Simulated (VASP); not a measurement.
A run of VASP 6.6.1:

INCAR

```
PREC = Accurate
ENCUT = 520
EDIFF = 1E-6
ISMEAR = -1
SIGMA = 0.1
LREAL = Auto
LASPH = True
NELM = 100
ALGO = Fast
ISIF = 2
LWAVE = False
LCHARG = False
GGA = PE
NBANDS = 95
```

The input KPOINTS:

```
regular mesh
0
Gamma
  2 2 2
```

Contents of POSCAR:

```
Hf8Si7Se8
1.0
    7.2235880000      0.0000000000      0.0000000000
    0.0000000000      7.2235880000      0.0000000000
    0.0000000000      0.0000000000      8.2782720000
Hf Si Se
8 7 8
Direct
   -0.0106557849      0.2424941733      0.2629414689
    0.2500305942     -0.0038461496      0.7482309110
    0.0007187564      0.7454298335      0.2521109478
    0.2573981240      0.5105480822      0.7381679413
    0.5037384469      0.2498617031      0.2528782577
    0.7519214828      0.0022102589      0.7473888270
    0.4976821768      0.7479708145      0.2537204624
    0.7544623254      0.4991735409      0.7489983417
    0.0013231652     -0.0011636876      0.0027035835
    0.0621220369      0.4377708142      0.0005548259
    0.2457802134      0.7492572943     -0.0004242431
    0.4998528432      0.0000394541      0.0005545843
    0.7506345877      0.2541115302      0.0015335326
    0.5010566771      0.4985698243     -0.0015941733
    0.7487669563      0.7511254795      0.0005547051
    0.0037099292      0.2510997305      0.6249945641
    0.2486481787      0.0013955669      0.3725691787
    0.0006661509      0.7514649230      0.6213598683
    0.2487925668      0.4961823681      0.3761148462
    0.4984965920      0.2512442570      0.6285402316
    0.7450758543     -0.0022754620      0.3817296653
    0.5021677593      0.7548164430      0.6193795034
    0.7484272359      0.4992260079      0.3797495419
```

Potentials or basis: VASP PAW PBE potentials, release 64 (Hf_pv, Si, Se).

The run is started by

```sh
$ cat potpaw_PBE.64/Hf_pv/POTCAR potpaw_PBE.64/Si/POTCAR potpaw_PBE.64/Se/POTCAR > POTCAR
$ mpirun -np 1 vasp_std > vasp.out
```

Hardware: 1 thread of Intel(R) Xeon(R) Platinum 8259CL CPU @ 2.50GHz (Skylake/Cascade Lake), on a shared host.

Question: How long does it take, and how much memory?

Answer: It took 9.1 min on 1 thread of Intel(R) Xeon(R) Platinum 8259CL CPU @ 2.50GHz (Skylake/Cascade Lake), on a shared host, peak memory 0.52 GiB. Counts: scf iterations 19, k points 6.
